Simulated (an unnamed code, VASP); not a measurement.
**Al31Ga5N36 (Al0.87Ga0.13N, wurtzite): VASP beside the unnamed code**

One calculation is typed for both programs; each brings its own data sets. How far apart do they land? The cell is invented: As first built, before any earlier steps moved the atoms or strained the cell (in the runner's words): 3x3x2 conventional cells of the AlN type (72 atoms: 36 N, 31 Al, 5 Ga); Al/Ga share their sites, one random draw; start lattice by linear mixing of the end members' cells; atoms moved at random by 0.02 A. It may not be a known or stable phase. Of the first pair: The structure shown is the start of the unnamed-code relaxation below; VASP solves that cell, so the two are compared at the walk's first step.

Method: plane waves, with VASP 6.6.1 beside it; PBE, in the unnamed code.

**1. Set-up**

The cell holds 72 atoms: 36 N, 31 Al and 5 Ga. Cell: a = 9.365 Å, b = 9.365 Å, c = 10.010 Å, α = 90.0°, β = 90.0°, γ = 120.0°. It derives from AlN (AlN type, space group 186), repeated 3×3×2. As first built, before any earlier steps moved the atoms or strained the cell (in the runner's words): 3x3x2 conventional cells of the AlN type (72 atoms: 36 N, 31 Al, 5 Ga); Al/Ga share their sites, one random draw; start lattice by linear mixing of the end members' cells; atoms moved at random by 0.02 A.

Structure file:

```xyz
72
Lattice="9.3651 0.0000 0.0000 -4.6826 8.1104 0.0000 0.0000 0.0000 10.0101" Properties=species:S:1:pos:R:3 pbc="T T T"
N    -0.0503    1.7915    1.9009
N     1.5631    0.8706    4.3949
N    -0.0196    1.7862    6.9282
N     1.5447    0.9005    9.4272
N    -1.5725    4.5036    1.9041
N     0.0013    3.5801    4.4059
N    -1.5336    4.4749    6.9242
N     0.0024    3.5918    9.4495
N    -3.1065    7.1853    1.9034
N    -1.5493    6.3043    4.4181
N    -3.1230    7.2226    6.9357
N    -1.5744    6.3122    9.4002
N     3.1243    1.7785    1.8903
N     4.6786    0.9192    4.4274
N     3.0953    1.7864    6.9199
N     4.6427    0.8919    9.4076
N     1.5860    4.5196    1.8954
N     3.1143    3.5997    4.4349
N     1.5523    4.4998    6.9140
N     3.1192    3.6007    9.3872
N    -0.0003    7.2004    1.9252
N     1.5739    6.3077    4.4179
N    -0.0067    7.2303    6.9069
N     1.5725    6.2823    9.4164
N     6.2096    1.7616    1.8958
N     7.7863    0.9045    4.4493
N     6.2268    1.7898    6.9111
N     7.8141    0.8977    9.4054
N     4.6966    4.5162    1.8812
N     6.2418    3.6053    4.3833
N     4.6877    4.4886    6.9264
N     6.2473    3.6064    9.3977
N     3.1193    7.1693    1.8793
N     4.6898    6.2656    4.4214
N     3.0868    7.2244    6.8901
N     4.6981    6.3107    9.3788
Al    0.0250    1.8312   10.0088
Al    1.5554    0.8980    2.4830
Al    0.0220    1.7914    5.0040
Al    1.5450    0.8887    7.4820
Al   -1.5357    4.5028    0.0193
Al    0.0002    3.5907    2.4960
Al   -1.5721    4.5060    4.9975
Al   -0.0060    3.5770    7.4915
Al   -3.0886    7.1958    9.9890
Al   -1.5541    6.3363    2.4734
Al   -3.1259    7.1966    4.9698
Al   -1.5462    6.3077    7.5090
Al    3.1067    1.8114    9.9993
Al    4.6797    0.8790    7.4832
Al    1.5875    4.4957    0.0058
Al    3.1210    3.5958    2.4924
Al    1.5735    4.4998    5.0020
Al    0.0004    7.2328    0.0136
Al    1.5685    6.2969    2.4749
Al    0.0190    7.2286    5.0022
Al    1.5717    6.3237    7.5242
Al    6.2618    1.7932    0.0303
Al    7.7793    0.9184    2.5124
Al    6.2609    1.8399    5.0348
Al    7.7813    0.8674    7.5239
Al    4.6622    4.5055    0.0168
Al    6.2106    3.5624    2.5077
Al    4.6835    4.5009    5.0059
Al    3.1044    7.1790   10.0068
Al    3.1023    7.1764    5.0152
Al    4.6813    6.3162    7.4878
Ga    4.6694    0.8812    2.4848
Ga    3.1257    1.7866    5.0122
Ga    3.1285    3.6452    7.4797
Ga    6.2611    3.6028    7.5073
Ga    4.6536    6.2989    2.5173
```

**2. The unnamed code: relaxation, PBE**

The unnamed code runs on its default PAW (the set named soft_2) files.

The two programs are compared at the cell with which this relaxation starts, whose forces are those of its first step.

input.yaml reads:

```yaml
crystal:
  lattice:
    - [9.36513, 0.0, 0.0]
    - [-4.68257, 8.11044, 0.0]
    - [0.0, 0.0, 10.0101]
  atoms:
    - { symbol: "N", position: [0.10507, 0.22089, 0.1899] }
    - { symbol: "N", position: [0.22058, 0.10734, 0.43905] }
    - { symbol: "N", position: [0.10802, 0.22023, 0.69212] }
    - { symbol: "N", position: [0.22046, 0.11103, 0.94177] }
    - { symbol: "N", position: [0.10973, 0.55528, 0.19022] }
    - { symbol: "N", position: [0.22085, 0.44142, 0.44015] }
    - { symbol: "N", position: [0.11211, 0.55174, 0.69172] }
    - { symbol: "N", position: [0.22169, 0.44286, 0.944] }
    - { symbol: "N", position: [0.11126, 0.88593, 0.19015] }
    - { symbol: "N", position: [0.22322, 0.77731, 0.44136] }
    - { symbol: "N", position: [0.11179, 0.89053, 0.69287] }
    - { symbol: "N", position: [0.22103, 0.77828, 0.93907] }
    - { symbol: "N", position: [0.44325, 0.21929, 0.18884] }
    - { symbol: "N", position: [0.55624, 0.11333, 0.44229] }
    - { symbol: "N", position: [0.44064, 0.22026, 0.69129] }
    - { symbol: "N", position: [0.55073, 0.10997, 0.93981] }
    - { symbol: "N", position: [0.44798, 0.55726, 0.18935] }
    - { symbol: "N", position: [0.55446, 0.44383, 0.44304] }
    - { symbol: "N", position: [0.44316, 0.55481, 0.6907] }
    - { symbol: "N", position: [0.55505, 0.44396, 0.93777] }
    - { symbol: "N", position: [0.44387, 0.8878, 0.19233] }
    - { symbol: "N", position: [0.55692, 0.77772, 0.44134] }
    - { symbol: "N", position: [0.44502, 0.89148, 0.68999] }
    - { symbol: "N", position: [0.55521, 0.77459, 0.94069] }
    - { symbol: "N", position: [0.77166, 0.2172, 0.18939] }
    - { symbol: "N", position: [0.88717, 0.11152, 0.44448] }
    - { symbol: "N", position: [0.77523, 0.22068, 0.69041] }
    - { symbol: "N", position: [0.88972, 0.11068, 0.93959] }
    - { symbol: "N", position: [0.77992, 0.55684, 0.18793] }
    - { symbol: "N", position: [0.88876, 0.44453, 0.43789] }
    - { symbol: "N", position: [0.77727, 0.55344, 0.69194] }
    - { symbol: "N", position: [0.88941, 0.44466, 0.93882] }
    - { symbol: "N", position: [0.77506, 0.88396, 0.18774] }
    - { symbol: "N", position: [0.88704, 0.77253, 0.44169] }
    - { symbol: "N", position: [0.77498, 0.89075, 0.68831] }
    - { symbol: "N", position: [0.89071, 0.7781, 0.93693] }
    - { symbol: Al, position: [0.11556, 0.22578, 0.99987] }
    - { symbol: Al, position: [0.22144, 0.11072, 0.24805] }
    - { symbol: Al, position: [0.11279, 0.22088, 0.4999] }
    - { symbol: Al, position: [0.21976, 0.10957, 0.74745] }
    - { symbol: Al, position: [0.11361, 0.55518, 0.00193] }
    - { symbol: Al, position: [0.22139, 0.44273, 0.24935] }
    - { symbol: Al, position: [0.10992, 0.55558, 0.49925] }
    - { symbol: Al, position: [0.21988, 0.44104, 0.74839] }
    - { symbol: Al, position: [0.11382, 0.88723, 0.99789] }
    - { symbol: Al, position: [0.22468, 0.78125, 0.24709] }
    - { symbol: Al, position: [0.10989, 0.88733, 0.49648] }
    - { symbol: Al, position: [0.22376, 0.77772, 0.75014] }
    - { symbol: Al, position: [0.4434, 0.22334, 0.99892] }
    - { symbol: Al, position: [0.55388, 0.10838, 0.74757] }
    - { symbol: Al, position: [0.44667, 0.55431, 0.00058] }
    - { symbol: Al, position: [0.55494, 0.44336, 0.24899] }
    - { symbol: Al, position: [0.44542, 0.55481, 0.4997] }
    - { symbol: Al, position: [0.44594, 0.89179, 0.00136] }
    - { symbol: Al, position: [0.55568, 0.77639, 0.24724] }
    - { symbol: Al, position: [0.44766, 0.89127, 0.49972] }
    - { symbol: Al, position: [0.55768, 0.7797, 0.75166] }
    - { symbol: Al, position: [0.77918, 0.2211, 0.00303] }
    - { symbol: Al, position: [0.88729, 0.11324, 0.25099] }
    - { symbol: Al, position: [0.78196, 0.22686, 0.50297] }
    - { symbol: Al, position: [0.88436, 0.10695, 0.75163] }
    - { symbol: Al, position: [0.77559, 0.55552, 0.00168] }
    - { symbol: Al, position: [0.88278, 0.43924, 0.25052] }
    - { symbol: Al, position: [0.77757, 0.55495, 0.50008] }
    - { symbol: Al, position: [0.77407, 0.88516, 0.99967] }
    - { symbol: Al, position: [0.77368, 0.88484, 0.50101] }
    - { symbol: Al, position: [0.88926, 0.77878, 0.74802] }
    - { symbol: Ga, position: [0.55292, 0.10865, 0.24823] }
    - { symbol: Ga, position: [0.4439, 0.22029, 0.50071] }
    - { symbol: Ga, position: [0.55878, 0.44944, 0.74722] }
    - { symbol: Ga, position: [0.89067, 0.44422, 0.74997] }
    - { symbol: Ga, position: [0.88523, 0.77664, 0.25148] }
kpoints:
  mp_grid: { grid: [2, 2, 2] }
hamiltonian:
  xc: pbe
scf:
  occupations: { method: fixed }
output:
  forces: true
  stress: true
relax:
  f_tol: 0.02
  max_steps: 45
  cell: { stress_tol: 0.1 }
```

Command:

```sh
$ dft run input.yaml --threads 8 --pin off --max-ram 15360MiB --backend cpu --events-out ev --progress --plain --runs-dir out
```

Numbers of over 12 decimals in the logs are rounded to 6 here.

The log of the run:

```text
The last accepted step is kept in <dir> (removed where the run ends without a failure and the disk answers)
Engine: dft, aarch64-unknown-linux-gnu
Pseudopotentials: kind: paw
Pseudopotential: N, paw, valence charge 5, recommended cutoff 420 eV (normal), N.paw
Pseudopotential: Al, paw, valence charge 3, recommended cutoff 420 eV (normal), Al.paw
Pseudopotential: Ga, paw, valence charge 13, recommended cutoff 420 eV (normal), Ga.paw
Functional definition: PBE
  parameter kappa = 0.804
  parameter beta = 0.066725
  exchange = pbe_x(kappa = kappa, mu = beta*pi^2/3)
  correlation = pbe_c(beta = beta)
Crystal: 72 atoms, lattice volume = 760.320 Å³
Basis set: ecut = 420 eV, 14865 PW (Γ), exchange–correlation on 128×128×144 points (8 copies of the dense FFT grid, shifted against one another)
Bands: 241, of which v1, the nominal top of the filled ones, is band 169 counted from 1 (168 counted from 0)
Symmetry: 1 space group operations
Space group: P1 (ITA 1), of the structure as read, at distance tolerance 9.1e-5 Å
k-points: 8
Non-local potential: N, projectors of the file, l = 0: 2, l = 1: 2, l = 2: 1
Non-local potential: Al, projectors of the file, l = 0: 2, l = 1: 2, l = 2: 1
Non-local potential: Ga, projectors of the file, l = 0: 2, l = 1: 2, l = 2: 3, l = 3: 1
PAW form: soft (Blöchl's): semilocal exchange-correlation on the pseudo side does not see the compensation charge
PAW one-centre angular grid: N, 110 points (default); XC on 64 Gauss nodes
PAW one-centre angular grid: Al, 110 points (default); XC on 64 Gauss nodes
PAW one-centre angular grid: Ga, 590 points (default); XC on 64 Gauss nodes
Initial density: superposition of atomic densities (neutral atoms: chi_scale 0, normalization atom), corrected by the library's trained network
Initial wavefunctions: pseudopotential atomic-orbital guess
Functional: x = pbe(κ = 0.804, μ = 0.219515), c = pbe(β = 0.066725)
SCF iter   1: F=—  HF=-49489.716095 eV  |F-HF|=—  |Δ(HF+E_count)|=         —  Δρ=1.16e-3  dr2=1.86e-2  ethr=1.77e-3  ⟨swp⟩=4.8  Hψ=6534  notcnv=0  defer=548
preconditioner: auto → Resta (q_TF=auto, 2.383 Å⁻¹)  ε∞=4.0  [insulator: Δε(μ)=3.785 eV  Ē_g=14.223 eV  n_scr=162 (ndim 8)  ℏωp=24.8 eV  f_vac=0.000  ε∞_Penn≈4.0]
SCF iter   2: F=—  HF=-49489.713355 eV  |F-HF|=—  |Δ(HF+E_count)|=   2.74e-3  Δρ=6.75e-4  dr2=4.11e-3  ethr=5.49e-6  ⟨swp⟩=2.4  Hψ=2710  notcnv=0  defer=560
SCF iter   3: F=—  HF=-49489.713969 eV  |F-HF|=—  |Δ(HF+E_count)|=   6.15e-4  Δρ=2.36e-4  dr2=7.09e-4  ethr=1.22e-6  ⟨swp⟩=2.1  Hψ=2501  notcnv=0  defer=376
automatic band count: iteration 3 solves 218 bands in place of 241: the levels show a gap, and the empty bands left out lie too high to hold charge; the band table lists the bands solved (type scf.n_extra_bands for more)
SCF iter   4: F=—  HF=-49489.713908 eV  |F-HF|=—  |Δ(HF+E_count)|=   6.19e-5  Δρ=7.26e-5  dr2=4.19e-5  ethr=2.10e-7  ⟨swp⟩=2.1  Hψ=2544  notcnv=0  defer=370
SCF iter   5: F=—  HF=-49489.711041 eV  |F-HF|=—  |Δ(HF+E_count)|=   2.87e-3  Δρ=3.03e-5  dr2=5.57e-6  ethr=1.24e-8  ⟨swp⟩=2.0  Hψ=2744  notcnv=0  defer=353
SCF iter   6: F=—  HF=-49489.711039 eV  |F-HF|=—  |Δ(HF+E_count)|=   1.37e-6  Δρ=1.00e-5  dr2=5.78e-7  ethr=1.65e-9  ⟨swp⟩=2.0  Hψ=2744  notcnv=0  defer=353
SCF iter   7: F=-49489.711039 eV  HF=-49489.711039 eV  |F-HF|=1.34e-8  |Δ(HF+E_count)|=   6.71e-8  Δρ=3.32e-6  dr2=6.64e-8  ethr=2.96e-11  ⟨swp⟩=4.0  Hψ=5450  notcnv=0
SCF 1 converged in 7 iterations: F = -49489.711039 eV  dr2 = 6.64e-8
  greatest PAW one-centre occupation: 0.996 electrons in one spin orbital (limit 2), on the Ga atom at site 67 (counted from 0), in its partial waves of l = 2
relax step   1: F+E_penalty+E_count = -49489.71103936 eV  Δ(F+E_penalty+E_count) = +0.000e0 eV  max|allowed force component| = 1.817e0 eV/Å  Δτ_max = 0.0000 Å  P = +4.908 GPa  Ω = 760.320 Å³  (7 SCF iters, dr2 threshold 1.00e-7 eV, accepted)
Crystal: 72 atoms, lattice volume = 769.783 Å³
Basis set: ecut = 420 eV, 14947 PW (Γ), exchange–correlation on 128×128×144 points (8 copies of the dense FFT grid, shifted against one another)
Initial density: handed on by an earlier stage of this run
Initial wavefunctions: those handed on with the density
iter 1 solved again at ethr=8.83e-5 eV; its pass at ethr=3.10e-3 eV (dr2=2.99e-1 eV) is discarded
SCF iter   1: F=—  HF=-49490.922534 eV  |F-HF|=—  |Δ(HF+E_count)|=         —  Δρ=6.00e-3  dr2=3.02e-1  ethr=8.83e-5  ⟨swp⟩=1.0  Hψ=5529  notcnv=0  defer=371
automatic band count: iteration 1 solves 218 bands in place of 241: the levels show a gap, and the empty bands left out lie too high to hold charge; the band table lists the bands solved (type scf.n_extra_bands for more)
preconditioner: auto → Resta (q_TF=auto, 2.379 Å⁻¹)  ε∞=4.5  [insulator: Δε(μ)=3.696 eV  Ē_g=13.241 eV  n_scr=162 (ndim 8)  ℏωp=24.6 eV  f_vac=0.000  ε∞_Penn≈4.5]
[...]
atom  32  N      0.00000914    -0.00012853    -0.00100326
  atom  33  N      0.00035302    -0.00027701    -0.00064602
  atom  34  N      0.00010589    -0.00026496    -0.00089965
  atom  35  N      0.00003312     0.00000449    -0.00061402
  atom  36  N      0.00020933     0.00014376    -0.00040214
  atom  37  Al     0.00056918     0.00009179     0.00067554
  atom  38  Al     0.00024814    -0.00013988     0.00036940
  atom  39  Al     0.00002331     0.00014971     0.00032091
  atom  40  Al    -0.00001726     0.00002661     0.00010022
  atom  41  Al     0.00041371     0.00019381     0.00079052
  atom  42  Al    -0.00031044     0.00009221     0.00036470
  atom  43  Al    -0.00000254     0.00024259     0.00045669
  atom  44  Al    -0.00011205     0.00014578     0.00052392
  atom  45  Al     0.00002000     0.00007291     0.00019856
  atom  46  Al    -0.00017747    -0.00002146     0.00017158
  atom  47  Al    -0.00000751     0.00012496     0.00029314
  atom  48  Al     0.00014185     0.00025061     0.00049972
  atom  49  Al    -0.00006079    -0.00030070     0.00086589
  atom  50  Al     0.00020392     0.00016895     0.00067780
  atom  51  Al    -0.00023054     0.00034154     0.00082606
  atom  52  Al    -0.00031497    -0.00017719     0.00016824
  atom  53  Al     0.00006758    -0.00017301     0.00019065
  atom  54  Al     0.00001337    -0.00029286     0.00005006
  atom  55  Al     0.00002016    -0.00010217     0.00075985
[...]
atom  65  Al    -0.00042019    -0.00007367     0.00034935
  atom  66  Al     0.00012934     0.00036224     0.00045165
  atom  67  Al    -0.00009528    -0.00006070     0.00009388
  atom  68  Ga     0.00052715    -0.00045454     0.00069049
  atom  69  Ga     0.00069393    -0.00037308     0.00098248
  atom  70  Ga     0.00004978     0.00044270     0.00067375
  atom  71  Ga    -0.00033978    -0.00006913     0.00050007
  atom  72  Ga    -0.00045161    -0.00064999     0.00082752
  max |Σ_I F_I| component: 1.37e-4 eV/Å
--- Stress (GPa, compression-positive) ---
        0.008024       0.000129       0.000158
        0.000128       0.007497       0.000187
        0.000158       0.000177       0.008990
  P = ⅓ Tr σ = 0.0082 GPa (0.082 kbar)
--- Relaxed structure (5 steps of the walk, 5 accepted, 2 SCFs on fresh bases) ---
  F+E_penalty+E_count = -49491.23138191 eV   max|allowed force component| = 1.023e-3 eV/Å   (the final SCF, on the basis selected at the relaxed cell)
  cell:  # Å, volume = 777.4380 Å³
    - [9.424880, 0.000180105, -4.792543428777804e-6]
    - [-4.712289, 8.161124, -0.000418957]
    - [-5.122602566799254e-6, -0.000520044, 10.107301]
  atoms:
    - { symbol: N, position: [0.110319, 0.221607, 0.189468] }
    - { symbol: N, position: [0.215425, 0.107157, 0.438088] }
    - { symbol: N, position: [0.110696, 0.221669, 0.689989] }
    - { symbol: N, position: [0.220983, 0.110360, 0.940319] }
    - { symbol: N, position: [0.111099, 0.555101, 0.190859] }
    - { symbol: N, position: [0.221415, 0.443137, 0.439242] }
    - { symbol: N, position: [0.116480, 0.557746, 0.687658] }
    - { symbol: N, position: [0.221685, 0.443841, 0.940084] }
    - { symbol: N, position: [0.116232, 0.890595, 0.187633] }
    - { symbol: N, position: [0.221900, 0.777602, 0.439937] }
    - { symbol: N, position: [0.110991, 0.888377, 0.690938] }
    - { symbol: N, position: [0.221344, 0.776414, 0.939200] }
    - { symbol: N, position: [0.440735, 0.223730, 0.189039] }
    - { symbol: N, position: [0.557647, 0.107165, 0.443575] }
    - { symbol: N, position: [0.440920, 0.216041, 0.695203] }
    - { symbol: N, position: [0.555321, 0.110180, 0.941169] }
    - { symbol: N, position: [0.443400, 0.555280, 0.190488] }
    - { symbol: N, position: [0.557431, 0.449142, 0.438145] }
    - { symbol: N, position: [0.440920, 0.557666, 0.687805] }
    - { symbol: N, position: [0.555100, 0.444419, 0.946609] }
    - { symbol: N, position: [0.440731, 0.881880, 0.187444] }
    - { symbol: N, position: [0.555307, 0.777587, 0.439753] }
    - { symbol: N, position: [0.443740, 0.887831, 0.690676] }
    - { symbol: N, position: [0.554826, 0.776500, 0.939158] }
[...]
- { symbol: N, position: [0.775074, 0.549764, 0.189907] }
    - { symbol: N, position: [0.888481, 0.443418, 0.440056] }
    - { symbol: N, position: [0.779764, 0.559900, 0.687259] }
    - { symbol: N, position: [0.888848, 0.444031, 0.945579] }
    - { symbol: N, position: [0.774259, 0.891074, 0.187945] }
    - { symbol: N, position: [0.888665, 0.777871, 0.445482] }
    - { symbol: N, position: [0.776946, 0.888265, 0.690741] }
    - { symbol: N, position: [0.888204, 0.776890, 0.940168] }
    - { symbol: Al, position: [0.110297, 0.221585, 0.999638] }
    - { symbol: Al, position: [0.220679, 0.110567, 0.248821] }
    - { symbol: Al, position: [0.109798, 0.221508, 0.499609] }
    - { symbol: Al, position: [0.219720, 0.109396, 0.751167] }
    - { symbol: Al, position: [0.111575, 0.555401, 0.000949553] }
    - { symbol: Al, position: [0.221506, 0.443380, 0.249520] }
    - { symbol: Al, position: [0.111152, 0.554998, 0.498407] }
    - { symbol: Al, position: [0.221680, 0.443729, 0.749757] }
    - { symbol: Al, position: [0.110894, 0.887989, 0.998520] }
    - { symbol: Al, position: [0.221862, 0.776583, 0.249810] }
    - { symbol: Al, position: [0.110715, 0.887874, 0.501055] }
    - { symbol: Al, position: [0.222343, 0.777509, 0.749673] }
    - { symbol: Al, position: [0.443079, 0.220778, 0.999928] }
    - { symbol: Al, position: [0.554872, 0.108410, 0.751163] }
    - { symbol: Al, position: [0.443332, 0.555590, 0.000975055] }
    - { symbol: Al, position: [0.554150, 0.444139, 0.248809] }
    - { symbol: Al, position: [0.443448, 0.555751, 0.498522] }
    - { symbol: Al, position: [0.443405, 0.887059, -0.00148987] }
    - { symbol: Al, position: [0.554307, 0.776568, 0.249798] }
    - { symbol: Al, position: [0.443355, 0.886423, 0.500976] }
    - { symbol: Al, position: [0.554837, 0.777479, 0.749640] }
    - { symbol: Al, position: [0.777747, 0.220950, 1.3929737811554472e-5] }
    - { symbol: Al, position: [0.889312, 0.110930, 0.249870] }
    - { symbol: Al, position: [0.778770, 0.221465, 0.499939] }
    - { symbol: Al, position: [0.888727, 0.109798, 0.749779] }
    - { symbol: Al, position: [0.777800, 0.555468, 0.00138136] }
    - { symbol: Al, position: [0.889420, 0.443601, 0.249872] }
    - { symbol: Al, position: [0.777754, 0.555041, 0.498855] }
    - { symbol: Al, position: [0.776874, 0.888372, 0.998437] }
    - { symbol: Al, position: [0.776750, 0.888667, 0.500810] }
    - { symbol: Al, position: [0.889091, 0.778643, 0.749864] }
    - { symbol: Ga, position: [0.555008, 0.109590, 0.249333] }
    - { symbol: Ga, position: [0.443087, 0.221421, 0.500639] }
    - { symbol: Ga, position: [0.554477, 0.444934, 0.751949] }
    - { symbol: Ga, position: [0.889644, 0.443908, 0.750696] }
    - { symbol: Ga, position: [0.888827, 0.777914, 0.250559] }
```

The job ended after 72 s (8 threads of Arm Neoverse V2, shared host; peak memory 6.5 GiB).

(Continued in part 2 of 2.)

[Lines on the potential files, build, host, timing and source positions are cut from VASP's logs without a mark.]

[Logs are printed without paths, hosts, clocks, repeated set-up lines and the standing remarks that a program may print on its own settings, such as how far it seeks lower states.]

[Hosts, paths, dates, database ids (printed as entryN), source tags and the programs' standing remarks are cut or masked in the printed files.]

[VASP runs that did not converge can be left out without a line of their own.]
